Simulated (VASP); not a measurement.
Wanted: the native input for a VASP 6.6.1 run.

* Task: single point
* Functional: PBE
* Potentials or basis: VASP PAW PBE potentials, release 64 (Pt, Pd)
* Cutoff: 520 eV
* k mesh: 8 × 8 × 1
* Occupations: fermi-dirac, width 0.05 eV
* Spin: no spin polarisation
* Hubbard terms: Pd d U = 5 eV, Pt d U = 5 eV
* Dipole correction: yes
* Further INCAR settings: ALGO = Normal; EDIFF = 1e-06; NBANDS = 39

The structure of PdPt lies in POSCAR:

```
PdPt
1.0
    2.7668025956      0.0000000000      0.0000000000
   -1.3834012978      2.3961213350      0.0000000000
    0.0000000000      0.0000000000     26.4009171702
Pt Pd
3 3
Direct
    0.3333333333      0.6666666667      0.2840810397
    0.0000000000      0.0000000000      0.4568162079
    0.6666666666      0.3333333333      0.6295513762
    0.6666666667      0.3333333333      0.3704486238
    0.3333333333      0.6666666667      0.5431837921
    0.0000000000      0.0000000000      0.7159189603
```

One way to write it, as run:

INCAR

```
  ALGO = Normal
  DIPOL = 0.5 0.5 0.500
  EDIFF = 1E-6
  ENCUT = 520
  GGA = PE
  IDIPOL = 3
  ISIF = 2
  ISMEAR = -1
  LASPH = True
  LCHARG = False
  LDAU = True
  LDAUJ = 0 0
  LDAUL = 2 2
  LDAUPRINT = 1
  LDAUTYPE = 2
  LDAUU = 5 5
  LDIPOL = True
  LMAXMIX = 4
  LREAL = False
  LWAVE = False
  NBANDS = 39
  NELM = 80
  PREC = Accurate
  SIGMA = 0.05
```

KPOINTS

```
k-points
0
Gamma
  8 8 1
```

Potentials or basis: VASP PAW PBE potentials, release 64 (Pt, Pd).

The run is started by

```bash
$ cat potpaw_PBE.64/Pt/POTCAR potpaw_PBE.64/Pd/POTCAR > POTCAR
$ mpirun -np 1 vasp_std > vasp.out
```

It gave:

```yaml
Largest_force: 0.199 eV/Å
Band_gap_on_the_k_mesh: none (metal or under the smearing width)
```

Caveat: U without spin polarisation on a metal has little footing; the U is typed as a test and isn't derived for this compound.

It took 2.1 min on 1 thread of Intel(R) Xeon(R) Platinum 8488C (Sapphire Rapids), on a shared host, peak memory 0.35 GiB.
